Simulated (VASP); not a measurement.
Input of a VASP 6.6.1 run:

INCAR

```
PREC = Accurate
ENCUT = 520
EDIFF = 1E-6
ISMEAR = 0
SIGMA = 0.2
LREAL = False
LASPH = True
NELM = 60
ALGO = Normal
ISIF = 2
LWAVE = False
LCHARG = True
GGA = PE
LELF = True
LVHAR = True
NBANDS = 47
```

File KPOINTS:

```
regular mesh
0
Gamma
  8 4 4
```

The input POSCAR:

```
LiGe4N3
1.0
   -0.0031370052     -3.0955991762     -0.0069959736
   -5.0936781938     -0.0052624718      0.0276002059
    1.7475529069     -0.0156649949     -7.4655149207
Li Ge N
1 4 3
Direct
    0.9995156728      0.6172927159      0.4471151030
    0.9960478533      0.0052856610      0.2445781905
    0.5010318803      0.8148085263      0.8404743360
    0.4984910814      0.4349292133      0.1315651612
    0.0031520152      0.2764858394      0.6866972326
    0.5017716491      0.4454932371      0.8597116311
    0.4977871484      0.0302208788      0.0731990736
    0.0022026996      0.8918849582      0.7166582320
```

Potentials or basis: VASP PAW PBE potentials, release 64 (Li_sv, Ge_d, N).

Run with:

```console
$ cat potpaw_PBE.64/Li_sv/POTCAR potpaw_PBE.64/Ge_d/POTCAR potpaw_PBE.64/N/POTCAR > POTCAR
$ mpirun -np 1 vasp_std > vasp.out
```

Task: Estimate the band gap on the k mesh.

Result: Zero (bands 37 and 38 overlap by 1.05 eV).

Task: Predict the largest force.

Result: 0.041 eV/Å.

Forces in eV/Å, atoms in the order of the input:
```
Li  -0.005  0.000  0.004
Ge   0.004  0.003 -0.002
Ge  -0.004 -0.002  0.003
Ge  -0.005  0.001 -0.034
Ge  -0.005 -0.006  0.029
N   -0.017 -0.001  0.018
N    0.021  0.000  0.020
N    0.011  0.006 -0.039
```

Timing: the PBE single point behind this (8 atoms in its input) needed 2.8 min (wall time) on one MPI rank of Intel Xeon 6975P-C (Granite Rapids). The host was shared with other jobs.
